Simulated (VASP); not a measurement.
# BeAu (P2_13) in VASP: a series of runs

Runs on BeAu. Level: PBEsol. Tasks: single point.

Everything below comes from runs of VASP 6.6.1. Logs are shortened: lines on timing, memory, paths and dates and some standing lists are left out, and cuts for length are marked.

## (1) The structure

Symmetry: P2_13, No. 198, cubic system. Conventional cell: a = 4.464 Å, b = 4.464 Å, c = 4.464 Å, α = 90.00°, β = 90.00°, γ = 90.00°. Around Be (site symmetry 3) lie 7 Au at 2.38 to 2.40 Å. Au (site symmetry 3) is surrounded by 7 Be at 2.38 to 2.40 Å.

## (2) Single point, PBEsol

File INCAR:

```
ALGO = Fast
EDIFF = 1E-7
ENCUT = 520
GGA = PS
ISIF = 2
ISMEAR = 0
LASPH = T
LCHARG = F
LREAL = F
LWAVE = F
NBANDS = 36
NELM = 100
PREC = Accurate
SIGMA = 0.1
```

File KPOINTS:

```
k-points
0
Gamma
  8 8 8
```

File POSCAR:

```
BeAu
1.0
    4.4644472732      0.0000000000      0.0000000000
    0.0000000000      4.4644472732      0.0000000000
    0.0000000000      0.0000000000      4.4644472732
Be Au
4 4
Direct
    0.8462819273      0.8462819273      0.8462819273
    0.6537180727      0.1537180727      0.3462819273
    0.3462819273      0.6537180727      0.1537180727
    0.1537180727      0.3462819273      0.6537180727
    0.1556680975      0.1556680975      0.1556680975
    0.3443319025      0.8443319025      0.6556680975
    0.6556680975      0.3443319025      0.8443319025
    0.8443319025      0.6556680975      0.3443319025
```

Potentials or basis: VASP PAW PBE potentials, release 64 (Be, Au).

Command:

```
cat potpaw_PBE.64/Be/POTCAR potpaw_PBE.64/Au/POTCAR > POTCAR
mpirun -np 1 vasp_std > vasp.out
```

OUTCAR:

```text
EDIFF = 1E-7
   ENCUT = 520
   GGA = PS
   ISIF = 2
   ISMEAR = 0
   LASPH = T
   LREAL = F
   NELM = 100
   PREC = Accurate

 ion  position               nearest neighbor table
   1  0.846  0.846  0.846-   6 2.38   7 2.38   8 2.38   5 2.39   8 2.40   7 2.40   6 2.40
   2  0.654  0.154  0.346-   5 2.38   7 2.38   8 2.38   6 2.39   5 2.40   8 2.40   7 2.40
   3  0.346  0.654  0.154-   5 2.38   6 2.38   8 2.38   7 2.39   5 2.40   6 2.40   8 2.40
   4  0.154  0.346  0.654-   5 2.38   6 2.38   7 2.38   8 2.39   7 2.40   5 2.40   6 2.40
   5  0.156  0.156  0.156-   2 2.38   3 2.38   4 2.38   1 2.39   4 2.40   3 2.40   2 2.40   6 2.76
                             6 2.76   7 2.76   8 2.76   8 2.76   7 2.76
   6  0.344  0.844  0.656-   1 2.38   3 2.38   4 2.38   2 2.39   1 2.40   4 2.40   3 2.40   7 2.76
                             8 2.76   5 2.76   5 2.76   7 2.76   8 2.76
   7  0.656  0.344  0.844-   1 2.38   2 2.38   4 2.38   3 2.39   1 2.40   2 2.40   4 2.40   6 2.76
                             8 2.76   8 2.76   6 2.76   5 2.76   5 2.76
   8  0.844  0.656  0.344-   1 2.38   2 2.38   3 2.38   4 2.39   3 2.40   1 2.40   2 2.40   6 2.76
                             7 2.76   7 2.76   5 2.76   5 2.76   6 2.76

  LATTYP: Found a simple cubic cell.
 ALAT       =     4.4644472732

  Lattice vectors:

 A1 = (   4.4644472732,   0.0000000000,   0.0000000000)
 A2 = (   0.0000000000,   4.4644472732,   0.0000000000)
 A3 = (   0.0000000000,   0.0000000000,   4.4644472732)

Analysis of symmetry for initial positions (statically):
=====================================================================
 Subroutine PRICEL returns:
 Original cell was already a primitive cell.

 Routine SETGRP: Setting up the symmetry group for a
 simple cubic supercell.

 Subroutine GETGRP returns: Found 12 space group operations
 (whereof  3 operations were pure point group operations)
 out of a pool of 48 trial point group operations.

The static configuration has the point symmetry C_3 .
 The point group associated with its full space group is T   .

Analysis of symmetry for dynamics (positions and initial velocities):
=====================================================================
 Subroutine PRICEL returns:
 Original cell was already a primitive cell.

 Routine SETGRP: Setting up the symmetry group for a
 simple cubic supercell.

 Subroutine GETGRP returns: Found 12 space group operations
 (whereof  3 operations were pure point group operations)
 out of a pool of 48 trial point group operations.

The dynamic configuration has the point symmetry C_3 .
 The point group associated with its full space group is T   .

 Subroutine INISYM returns: Found 12 space group operations
 (whereof  3 operations are pure point group operations),
 and found     1 'primitive' translations

----------------------------------------------------------------------------------------

                                     Primitive cell

  volume of cell :      88.9822

  direct lattice vectors                    reciprocal lattice vectors
     4.464447273  0.000000000  0.000000000     0.223991894  0.000000000  0.000000000
     0.000000000  4.464447273  0.000000000     0.000000000  0.223991894  0.000000000
     0.000000000  0.000000000  4.464447273     0.000000000  0.000000000  0.223991894

  length of vectors
     4.464447273  4.464447273  4.464447273     0.223991894  0.223991894  0.223991894

  position of ions in fractional coordinates (direct lattice)
     0.846281927  0.846281927  0.846281927
     0.653718073  0.153718073  0.346281927
     0.346281927  0.653718073  0.153718073
     0.153718073  0.346281927  0.653718073
     0.155668097  0.155668097  0.155668097
     0.344331903  0.844331903  0.655668097
     0.655668097  0.344331903  0.844331903
     0.844331903  0.655668097  0.344331903

  ion indices of the primitive-cell ions
   primitive index   ion index
                 1           1
                 2           2
                 3           3
                 4           4
                 5           5
                 6           6
                 7           7
                 8           8

----------------------------------------------------------------------------------------

 KPOINTS: k-points

Automatic generation of k-mesh.
 Grid dimensions read from file:
 generate k-points for:    8    8    8

 Generating k-lattice:

  Cartesian coordinates                     Fractional coordinates (reciprocal lattice)
     0.027998987  0.000000000  0.000000000     0.125000000  0.000000000  0.000000000
     0.000000000  0.027998987  0.000000000     0.000000000  0.125000000  0.000000000
     0.000000000  0.000000000  0.027998987     0.000000000  0.000000000  0.125000000

  Length of vectors
     0.027998987  0.027998987  0.027998987

  Shift w.r.t. Gamma in fractional coordinates (k-lattice)
     0.000000000  0.000000000  0.000000000

 Subroutine IBZKPT returns following result:
 ===========================================

 Found     45 irreducible k-points:

 Following reciprocal coordinates:
            Coordinates               Weight
  0.000000  0.000000  0.000000      1.000000
  0.125000  0.000000  0.000000      6.000000
  0.250000  0.000000  0.000000      6.000000
  0.375000  0.000000  0.000000      6.000000
  0.500000  0.000000  0.000000      3.000000
  0.125000  0.125000  0.000000     12.000000
[... 16 lines left out ...]
  0.250000  0.125000  0.125000     24.000000
  0.375000  0.125000  0.125000     24.000000
 [... further k-points ...]
   k-points           NKPTS =     45   k-points in BZ     NKDIM =     45   number of bands    NBANDS=     36
   number of dos      NEDOS =    301   number of ions     NIONS =      8
   total plane-waves  NPLWV =  46656
   dimension x,y,z NGX =    36 NGY =   36 NGZ =   36
   dimension x,y,z NGXF=    72 NGYF=   72 NGZF=   72
   ions per type =               4   4
   NGX,Y,Z   is equivalent  to a cutoff of  13.41, 13.41, 13.41 a.u.
   NGXF,Y,Z  is equivalent  to a cutoff of  26.81, 26.81, 26.81 a.u.
 SYSTEM =  unknown system
   PREC   = accura    normal or accurate (medium, high low for compatibility)
   ISTART =      0    job   : 0-new  1-cont  2-samecut
   ICHARG =      2    charge: 1-file 2-atom 10-const
   ISPIN  =      1    spin polarized calculation?
   LNONCOLLINEAR =      F non collinear calculations
   LSORBIT =      F    spin-orbit coupling
   LASPH  =      T    aspherical Exc in radial PAW
   ENCUT  =  520.0 eV  38.22 Ry    6.18 a.u.   8.30  8.30  8.30*2*pi/ulx,y,z
   NELM   =    100;   NELMIN=  2; NELMDL= -5     # of ELM steps
   EDIFF  = 0.1E-06   stopping-criterion for ELM
   LREAL  =      F    real-space projection
   EDIFFG = 0.1E-05   stopping-criterion for IOM
   NSW    =      0    number of steps for IOM
   IBRION =     -1    ionic relax: 0-MD 1-quasi-New 2-CG
   NFREE  =      0    steps in history (QN), initial steepest desc. (CG)
   ISIF   =      2    stress and relaxation
   ISYM   =      2    0-nonsym 1-usesym 2-fastsym
   POTIM  = 0.5000    time-step for ionic-motion
   TEBEG  =    0.0;   TEEND  =   0.0 temperature during run
   PSTRESS=    0.0 pullay stress
   NELECT =      52.0000    total number of electrons
   NUPDOWN=      -1.0000    fix difference up-down
   EMIN   =  10.00;   EMAX   =-10.00  energy-range for DOS
   EFERMI =   0.00;   METHOD = LEGACY
   ISMEAR =     0;   SIGMA  =   0.10  broadening in eV -4-tet -1-fermi 0-gaus
   EFERMI_NEDOS =   21; number of points for ismear=-14 and -15
   IALGO  =     68    algorithm
   IMIX   =      4    mixing-type and parameters
     AMIX     =   0.40;   BMIX     =  1.00
     AMIX_MAG =   1.60;   BMIX_MAG =  1.00
  volume/ion in A,a.u.               =      11.12        75.06
  Fermi-wavevector in a.u.,A,eV,Ry     =   1.368700  2.586468 25.488332  1.873340
  Thomas-Fermi vector in A             =   2.494641
   LORBIT       =      0    0 simple, 1 ext, 2 COOP (PROOUT), +10 PAW based schemes
   GGA     = PS    functional components
   LHFCALC =     F    Hartree Fock is set to
   AEXX    =    0.0000 exact exchange contribution
   IVDW    =     0    specifies the selected vdW correction
   LEPSILON=     F    determine dielectric tensor
   LRPA    =     F    only Hartree local field effects (RPA)
 non-spin polarized calculation
 RMM-DIIS sequential band-by-band and
 Gauss-broadening in eV      SIGMA  =   0.10
  energy-cutoff  :      520.00
  volume of cell :       88.98
 maximum number of plane-waves:      2440
 NGX is ok and might be reduce to    36
   NGX = 17   NGY = 17   NGZ = 17

 number of electron      52.0000001 magnetization

 Free energy of the ion-electron system (eV)
  ---------------------------------------------------
  ext. energy  EPLUGINS =         0.00000000
  ---------------------------------------------------
  free energy    TOTEN  =       -32.40022703 eV

  energy without entropy =      -32.39338001  energy(sigma->0) =      -32.39680352

 E-fermi :  10.9183     XC(G=0): -12.7473

 val. band max:       10.8999519618   @ k =   0.5000   0.5000   0.2500
 cond. band min:      10.9812675246   @ k =   0.2500   0.1250   0.1250
 fundamental gap:      0.0813155628
 Fermi energy:        10.9183128330

 k-point     1 :       0.0000    0.0000    0.0000
  band No.  band energies     occupation
      1      -1.1776      2.00000
      2       2.4709      2.00000
      3       2.4709      2.00000
      4       2.4709      2.00000
      5       3.2970      2.00000
      6       3.2970      2.00000
[... 28 lines left out ...]
     35      17.0699      0.00000
     36      17.5896      0.00000

 k-point     2 :       0.1250    0.0000    0.0000
  band No.  band energies     occupation
      1      -1.0481      2.00000
      2       2.3974      2.00000
      3       2.4756      2.00000
      4       2.4835      2.00000
      5       3.2011      2.00000
      6       3.2450      2.00000
[... 28 lines left out ...]
     35      17.3411      0.00000
     36      17.9832      0.00000
[... 817 lines left out ...]
     35      17.6556      0.00000
     36      18.0697      0.00000

 k-point    24 :       0.3750    0.1250    0.1250
  band No.  band energies     occupation
      1       0.1538      2.00000
      2       1.6465      2.00000
      3       2.3995      2.00000
      4       2.4738      2.00000
      5       2.9729      2.00000
      6       3.1450      2.00000
[... 28 lines left out ...]
     35      17.7258      0.00000
     36      18.8184      0.00000

 [... further k-points ...]
[... 5 lines left out ...]
  --------------------------------------------------------------------------------------
  -------------------------------------------------------------------------------------
  Total       15.8027304     15.8027304     15.8027304      0.0000000     -0.0000000      0.0000000
  in kB      284.5375702    284.5375702    284.5375702      0.0000000     -0.0000000      0.0000000
  external PRESSURE =     284.5375702 kB  Pullay stress =       0.0000000 kB

 VOLUME and BASIS-vectors are now :
 -----------------------------------------------------------------------------
  energy-cutoff  :      520.00
  volume of cell :       88.98
      direct lattice vectors                 reciprocal lattice vectors
     4.464447273  0.000000000  0.000000000     0.223991894  0.000000000  0.000000000
     0.000000000  4.464447273  0.000000000     0.000000000  0.223991894  0.000000000
     0.000000000  0.000000000  4.464447273     0.000000000  0.000000000  0.223991894

 POSITION                                       TOTAL-FORCE (eV/Angst)
 -----------------------------------------------------------------------------------
      3.77818      3.77818      3.77818        -0.001305     -0.001305     -0.001305
      2.91849      0.68627      1.54596         0.001305      0.001305     -0.001305
      1.54596      2.91849      0.68627        -0.001305      0.001305      0.001305
      0.68627      1.54596      2.91849         0.001305     -0.001305      0.001305
      0.69497      0.69497      0.69497         0.000784      0.000784      0.000784
      1.53725      3.76948      2.92720        -0.000784     -0.000784      0.000784
      2.92720      1.53725      3.76948         0.000784     -0.000784     -0.000784
      3.76948      2.92720      1.53725        -0.000784      0.000784     -0.000784
 -----------------------------------------------------------------------------------
    total drift:                               -0.000000     -0.000000     -0.000000

  FREE ENERGIE OF THE ION-ELECTRON SYSTEM (eV)
  ---------------------------------------------------
  free  energy   TOTEN  =       -32.4002270256 eV

  energy  without entropy=      -32.3933800128  energy(sigma->0) =      -32.39680352
```

Wall time 1.7 min (1 thread of Intel Xeon Platinum 8488C (Sapphire Rapids), shared host); peak memory 0.27 GiB.

Results:

| Item | Value |
| --- | --- |
| Free energy | -32.4002 eV |
| Pressure | 28.5 GPa |
| Band gap on the k mesh | none (metal or under the smearing width) |

Forces on the atoms (eV/Å):
```
Be  -0.001 -0.001 -0.001
Be   0.001  0.001 -0.001
Be  -0.001  0.001  0.001
Be   0.001 -0.001  0.001
Au   0.001  0.001  0.001
Au  -0.001 -0.001  0.001
Au   0.001 -0.001 -0.001
Au  -0.001  0.001 -0.001
```

Caveat: the pressure on the cell as given is tens of GPa; the PAW data sets were made with another functional, which shifts forces and pressure a little. The run has no spin-orbit coupling, so splittings on Au are missing.

(Continued in part 2 of 3.)
